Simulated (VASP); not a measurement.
# MgPd (Cmmm) in VASP: further runs

MgPd is run at these levels: PBEsol; tasks: single point.

Everything below comes from runs of VASP 6.6.1. Logs are shortened: lines on timing, memory, paths and dates and some standing lists are left out, and cuts for length are marked.

## 1. The cell of the first run

Symmetry: Cmmm, No. 65, orthorhombic system. Conventional cell: a = 4.447 Å, b = 4.491 Å, c = 3.160 Å, α = 90.00°, β = 90.00°, γ = 90.00°. Within 3.6 Å of Mg (site symmetry mmm) lie 8 Pd at 2.73 to 2.75 Å and 6 Mg at 3.16 Å. Pd (site symmetry mmm) has 8 Mg at 2.73 to 2.75 Å and 6 Pd at 3.16 Å within 3.6 Å.

## 2. Single point, PBEsol (strain -0.0100 x Voigt [0, 0, 0, 1, 0, 0])

INCAR

```
SYSTEM = MgPd
ALGO = Fast ; EDIFF = 1E-6
ENCUT = 520 ; GGA = PS
ISIF = 2 ; ISMEAR = 0
LASPH = .True. ; LCHARG = .False.
LREAL = .False. ; LWAVE = .False.
NBANDS = 13 ; NELM = 60
PREC = Accurate ; SIGMA = 0.15
```

KPOINTS

```
k-points
0
Gamma
  16 16 16
  0 0 0
```

POSCAR

```
MgPd
1.0
    3.1600000000      0.0000000000      0.0000000000
    0.0000000000      3.1600000000     -0.0158000000
    0.0000000000     -0.0158000000      3.1600000000
Mg Pd
1 1
Direct
    0.0000000000      0.0000000000      0.0000000000
    0.5000000000      0.5000000000      0.5000000000
```

Potentials or basis: VASP PAW PBE potentials, release 64 (Mg, Pd).

The run is started by

```bash
cat potpaw_PBE.64/Mg/POTCAR potpaw_PBE.64/Pd/POTCAR > POTCAR
mpirun -np 1 vasp_std > vasp.out
```

OUTCAR:

```text
SYSTEM = MgPd
   EDIFF = 1E-6
   ENCUT = 520
   GGA = PS
   ISIF = 2
   ISMEAR = 0
   LASPH = .True.
   LREAL = .False.
   NELM = 60
   PREC = Accurate

 ion  position               nearest neighbor table
   1  0.000  0.000  0.000-   2 2.73   2 2.73   2 2.73   2 2.73   2 2.75   2 2.75   2 2.75   2 2.75

   2  0.500  0.500  0.500-   1 2.73   1 2.73   1 2.73   1 2.73   1 2.75   1 2.75   1 2.75   1 2.75

  LATTYP: Found a base centered orthorhombic cell.
 ALAT       =     4.4465702828
 B/A-ratio  =     1.0100502513
 C/A-ratio  =     0.7106600816

  Lattice vectors:

 A1 = (   0.0000000000,   3.1600000000,  -0.0158000000)
 A2 = (   0.0000000000,  -0.0158000000,   3.1600000000)
 A3 = (   3.1600000000,   0.0000000000,   0.0000000000)

Analysis of symmetry for initial positions (statically):
=====================================================================
 Subroutine PRICEL returns:
 Original cell was already a primitive cell.

 Routine SETGRP: Setting up the symmetry group for a
 base centered orthorhombic supercell.

 Subroutine GETGRP returns: Found  8 space group operations
 (whereof  8 operations were pure point group operations)
 out of a pool of  8 trial point group operations.

The static configuration has the point symmetry D_2h.

Analysis of symmetry for dynamics (positions and initial velocities):
=====================================================================
 Subroutine PRICEL returns:
 Original cell was already a primitive cell.

 Routine SETGRP: Setting up the symmetry group for a
 base centered orthorhombic supercell.

 Subroutine GETGRP returns: Found  8 space group operations
 (whereof  8 operations were pure point group operations)
 out of a pool of  8 trial point group operations.

The dynamic configuration has the point symmetry D_2h.

 Subroutine INISYM returns: Found  8 space group operations
 (whereof  8 operations are pure point group operations),
 and found     1 'primitive' translations

----------------------------------------------------------------------------------------

                                     Primitive cell

  volume of cell :      31.5537

  direct lattice vectors                    reciprocal lattice vectors
     3.160000000  0.000000000  0.000000000     0.316455696  0.000000000  0.000000000
     0.000000000  3.160000000 -0.015800000     0.000000000  0.316463608  0.001582318
     0.000000000 -0.015800000  3.160000000     0.000000000  0.001582318  0.316463608

  length of vectors
     3.160000000  3.160039500  3.160039500     0.316455696  0.316467564  0.316467564

  position of ions in fractional coordinates (direct lattice)
     0.000000000  0.000000000  0.000000000
     0.500000000  0.500000000  0.500000000

  ion indices of the primitive-cell ions
   primitive index   ion index
                 1           1
                 2           2

----------------------------------------------------------------------------------------

 KPOINTS: k-points

Automatic generation of k-mesh.
 Grid dimensions read from file:
 generate k-points for:   16   16   16

 Generating k-lattice:

  Cartesian coordinates                     Fractional coordinates (reciprocal lattice)
     0.019778481  0.000000000  0.000000000     0.062500000  0.000000000  0.000000000
     0.000000000  0.019778975  0.000098895     0.000000000  0.062500000  0.000000000
     0.000000000  0.000098895  0.019778975     0.000000000  0.000000000  0.062500000

  Length of vectors
     0.019778481  0.019779223  0.019779223

  Shift w.r.t. Gamma in fractional coordinates (k-lattice)
     0.000000000  0.000000000  0.000000000

 Subroutine IBZKPT returns following result:
 ===========================================

 Found    657 irreducible k-points:

 Following reciprocal coordinates:
            Coordinates               Weight
  0.000000  0.000000  0.000000      1.000000
  0.062500  0.000000  0.000000      2.000000
  0.125000  0.000000  0.000000      2.000000
  0.187500  0.000000  0.000000      2.000000
  0.250000  0.000000  0.000000      2.000000
  0.312500  0.000000  0.000000      2.000000
[... 16 lines left out ...]
  0.250000  0.125000  0.000000      8.000000
  0.312500  0.125000  0.000000      8.000000
 [... further k-points ...]
   k-points           NKPTS =    657   k-points in BZ     NKDIM =    657   number of bands    NBANDS=     13
   number of dos      NEDOS =    301   number of ions     NIONS =      2
   total plane-waves  NPLWV =  13824
   dimension x,y,z NGX =    24 NGY =   24 NGZ =   24
   dimension x,y,z NGXF=    48 NGYF=   48 NGZF=   48
   ions per type =               1   1
   NGX,Y,Z   is equivalent  to a cutoff of  12.63, 12.63, 12.63 a.u.
   NGXF,Y,Z  is equivalent  to a cutoff of  25.25, 25.25, 25.25 a.u.
 SYSTEM =  MgPd
   PREC   = accura    normal or accurate (medium, high low for compatibility)
   ISTART =      0    job   : 0-new  1-cont  2-samecut
   ICHARG =      2    charge: 1-file 2-atom 10-const
   ISPIN  =      1    spin polarized calculation?
   LNONCOLLINEAR =      F non collinear calculations
   LSORBIT =      F    spin-orbit coupling
   LASPH  =      T    aspherical Exc in radial PAW
   ENCUT  =  520.0 eV  38.22 Ry    6.18 a.u.   5.88  5.88  5.88*2*pi/ulx,y,z
   NELM   =     60;   NELMIN=  2; NELMDL= -5     # of ELM steps
   EDIFF  = 0.1E-05   stopping-criterion for ELM
   LREAL  =      F    real-space projection
   EDIFFG = 0.1E-04   stopping-criterion for IOM
   NSW    =      0    number of steps for IOM
   IBRION =     -1    ionic relax: 0-MD 1-quasi-New 2-CG
   NFREE  =      0    steps in history (QN), initial steepest desc. (CG)
   ISIF   =      2    stress and relaxation
   ISYM   =      2    0-nonsym 1-usesym 2-fastsym
   POTIM  = 0.5000    time-step for ionic-motion
   TEBEG  =    0.0;   TEEND  =   0.0 temperature during run
   PSTRESS=    0.0 pullay stress
   NELECT =      12.0000    total number of electrons
   NUPDOWN=      -1.0000    fix difference up-down
   EMIN   =  10.00;   EMAX   =-10.00  energy-range for DOS
   EFERMI =   0.00;   METHOD = LEGACY
   ISMEAR =     0;   SIGMA  =   0.15  broadening in eV -4-tet -1-fermi 0-gaus
   EFERMI_NEDOS =   21; number of points for ismear=-14 and -15
   IALGO  =     68    algorithm
   IMIX   =      4    mixing-type and parameters
     AMIX     =   0.40;   BMIX     =  1.00
     AMIX_MAG =   1.60;   BMIX_MAG =  1.00
  volume/ion in A,a.u.               =      15.78       106.47
  Fermi-wavevector in a.u.,A,eV,Ry     =   1.186092  2.241389 19.140876  1.406815
  Thomas-Fermi vector in A             =   2.322272
   LORBIT       =      0    0 simple, 1 ext, 2 COOP (PROOUT), +10 PAW based schemes
   GGA     = PS    functional components
   LHFCALC =     F    Hartree Fock is set to
   AEXX    =    0.0000 exact exchange contribution
   IVDW    =     0    specifies the selected vdW correction
   LEPSILON=     F    determine dielectric tensor
   LRPA    =     F    only Hartree local field effects (RPA)
 non-spin polarized calculation
 RMM-DIIS sequential band-by-band and
 Gauss-broadening in eV      SIGMA  =   0.15
  energy-cutoff  :      520.00
  volume of cell :       31.55
 maximum number of plane-waves:       874
 NGX is ok and might be reduce to    24
   NGX = 11   NGY = 11   NGZ = 11

 number of electron      12.0000002 magnetization

 Free energy of the ion-electron system (eV)
  ---------------------------------------------------
  ext. energy  EPLUGINS =         0.00000000
  ---------------------------------------------------
  free energy    TOTEN  =        -9.09173351 eV

  energy without entropy =       -9.08307821  energy(sigma->0) =       -9.08740586

 E-fermi :   6.6835     XC(G=0): -11.3436

 val. band max:        6.6797773007   @ k =   0.0000   0.4375   0.1250
 cond. band min:       6.6854714027   @ k =   0.4375   0.1250   0.0000
 fundamental gap:      0.0056941021
 Fermi energy:         6.6835241278

 k-point     1 :       0.0000    0.0000    0.0000
  band No.  band energies     occupation
      1      -0.9846      2.00000
      2       2.6196      2.00000
      3       2.6202      2.00000
      4       4.6007      2.00000
      5       4.6138      2.00000
      6       4.6278      2.00000
      7      13.6803      0.00000
      8      13.6920      0.00000
      9      13.7059      0.00000
     10      16.4836      0.00000
     11      16.4839      0.00000
     12      21.0877      0.00000
     13      26.0535      0.00000

 k-point     2 :       0.0625    0.0000    0.0000
  band No.  band energies     occupation
      1      -0.9196      2.00000
      2       2.6332      2.00000
      3       2.6472      2.00000
      4       4.5672      2.00000
      5       4.5945      2.00000
      6       4.6176      2.00000
      7      13.0870      0.00000
      8      13.7705      0.00000
      9      13.7953      0.00000
     10      16.4354      0.00000
     11      16.9772      0.00000
     12      21.3194      0.00000
     13      25.7646      0.00000

 k-point     3 :       0.1250    0.0000    0.0000
  band No.  band energies     occupation
      1      -0.7270      2.00000
      2       2.6708      2.00000
      3       2.7262      2.00000
      4       4.4741      2.00000
      5       4.5020      2.00000
      6       4.6283      2.00000
      7      11.9027      0.00000
      8      14.0326      0.00000
      9      14.0549      0.00000
     10      16.2963      0.00000
     11      17.7970      0.00000
     12      22.0436      0.00000
     13      24.8249      0.00000
[... 305 lines left out ...]
 k-point    23 :       0.2500    0.1250    0.0000
  band No.  band energies     occupation
      1       0.2425      2.00000
      2       2.8696      2.00000
      3       3.0688      2.00000
      4       4.0753      2.00000
      5       4.2221      2.00000
      6       4.5409      2.00000
      7       9.6059      0.00000
      8      13.0262      0.00000
      9      15.3485      0.00000
     10      16.5411      0.00000
     11      20.1665      0.00000
     12      21.1899      0.00000
     13      22.9072      0.00000

 k-point    24 :       0.3125    0.1250    0.0000
  band No.  band energies     occupation
      1       0.7256      2.00000
      2       2.9323      2.00000
      3       3.1573      2.00000
      4       4.0098      2.00000
      5       4.0820      2.00000
      6       4.5607      2.00000
      7       8.4512      0.00000
      8      13.5136      0.00000
      9      15.9661      0.00000
     10      16.2711      0.00000
     11      20.1418      0.00000
     12      20.9667      0.00000
     13      21.8832      0.00000

 [... further k-points ...]

------------------------ aborting loop because EDIFF is reached ----------------------------------------

  FORCE on cell =-STRESS in cart. coord.  units (eV):
  Direction    XX          YY          ZZ          XY          YZ          ZX
  --------------------------------------------------------------------------------------
  -------------------------------------------------------------------------------------
  Total       -0.3304759     -0.3328592     -0.3328592      0.0000000      0.1283122      0.0000000
  in kB      -16.7803112    -16.9013233    -16.9013233      0.0000000      6.5152055      0.0000000
  external PRESSURE =     -16.8609859 kB  Pullay stress =       0.0000000 kB

 VOLUME and BASIS-vectors are now :
 -----------------------------------------------------------------------------
  energy-cutoff  :      520.00
  volume of cell :       31.55
      direct lattice vectors                 reciprocal lattice vectors
     3.160000000  0.000000000  0.000000000     0.316455696  0.000000000  0.000000000
     0.000000000  3.160000000 -0.015800000     0.000000000  0.316463608  0.001582318
     0.000000000 -0.015800000  3.160000000     0.000000000  0.001582318  0.316463608

 POSITION                                       TOTAL-FORCE (eV/Angst)
 -----------------------------------------------------------------------------------
      0.00000      0.00000      0.00000         0.000000     -0.000000      0.000000
      1.58000      1.57210      1.57210         0.000000      0.000000      0.000000
 -----------------------------------------------------------------------------------
    total drift:                                0.000000     -0.000000     -0.000000

  FREE ENERGIE OF THE ION-ELECTRON SYSTEM (eV)
  ---------------------------------------------------
  free  energy   TOTEN  =        -9.0917335102 eV

  energy  without entropy=       -9.0830782122  energy(sigma->0) =       -9.08740586
```

Run time: 87 s. Hardware: 1 thread of Intel Xeon Platinum 8488C (Sapphire Rapids), shared host; peak memory 0.4 GiB.

Results:

| Property | Result |
| --- | --- |
| Free energy | -9.0917 eV |
| Pressure | -1.7 GPa |
| Band gap on the k mesh | zero (bands 6 and 7 overlap by 3.63 eV) |

Stress tensor (GPa, compression positive):
```
-1.68  0.00  0.00
 0.00 -1.69  0.65
 0.00  0.65 -1.69
```

Caveat: the cell differs from its parent crystal (strain -0.0100 x Voigt [0, 0, 0, 1, 0, 0]); the PAW data sets were made with another functional, which shifts forces and pressure a little.

## 3. Single point, PBEsol (strain +0.0050 x Voigt [0, 0, 0, 1, 0, 0])

INCAR

```
PREC = Accurate
ENCUT = 520
EDIFF = 1E-6
ISMEAR = 0
SIGMA = 0.15
LREAL = False
LASPH = True
NELM = 60
ALGO = Fast
ISIF = 2
LWAVE = False
LCHARG = False
GGA = PS
NBANDS = 13
```

KPOINTS

```
regular mesh
0
Gamma
  16 16 16
```

POSCAR

```
MgPd
1.0
    3.1600000000      0.0000000000      0.0000000000
    0.0000000000      3.1600000000      0.0079000000
    0.0000000000      0.0079000000      3.1600000000
Mg Pd
1 1
Direct
    0.0000000000      0.0000000000      0.0000000000
    0.5000000000      0.5000000000      0.5000000000
```

Potentials or basis: VASP PAW PBE potentials, release 64 (Mg, Pd).

The run is started by

```bash
cat potpaw_PBE.64/Mg/POTCAR potpaw_PBE.64/Pd/POTCAR > POTCAR
mpirun -np 1 vasp_std > vasp.out
```

It took 83 s on 1 thread of Intel Xeon Platinum 8488C (Sapphire Rapids), shared host; peak memory 0.39 GiB.

It converged, with:

```yaml
Free_energy: -9.0922 eV
Pressure: -1.7 GPa
Band_gap_on_the_k_mesh: zero (bands 6 and 7 overlap by 3.66 eV)
```

Stress tensor (GPa, compression positive):
```
-1.69  0.00  0.00
 0.00 -1.70 -0.33
 0.00 -0.33 -1.70
```

Levels at points of the mesh, in eV from the Fermi level:
| k point | band 3 | band 4 | band 5 | band 6 | band 7 | band 8 | band 9 | band 10 |
| --- | --- | --- | --- | --- | --- | --- | --- | --- |
| (0.00, 0.00, 0.00) | -4.06 | -2.08 | -2.07 | -2.06 | 7.00 | 7.01 | 7.02 | 9.80 |
| (0.50, 0.00, 0.00) | -3.46 | -2.84 | -2.83 | -1.97 | -0.32 | 8.49 | 10.34 | 10.34 |
| (0.00, 0.50, 0.00) | -3.46 | -2.84 | -2.84 | -1.97 | -0.32 | 8.49 | 10.34 | 10.34 |
| (0.50, 0.50, 0.00) | -2.72 | -2.72 | -1.37 | -0.29 | -0.29 | 2.60 | 5.19 | 13.24 |
| (0.00, 0.50, 0.50) | -2.72 | -2.71 | -1.37 | -0.32 | -0.26 | 2.60 | 5.19 | 13.24 |
| (0.50, 0.50, 0.50) | -4.24 | -1.32 | -1.32 | 3.35 | 3.38 | 3.41 | 6.32 | 7.08 |

Caveat: the cell differs from its parent crystal (strain +0.0050 x Voigt [0, 0, 0, 1, 0, 0]); the PAW data sets were made with another functional, which shifts forces and pressure a little.
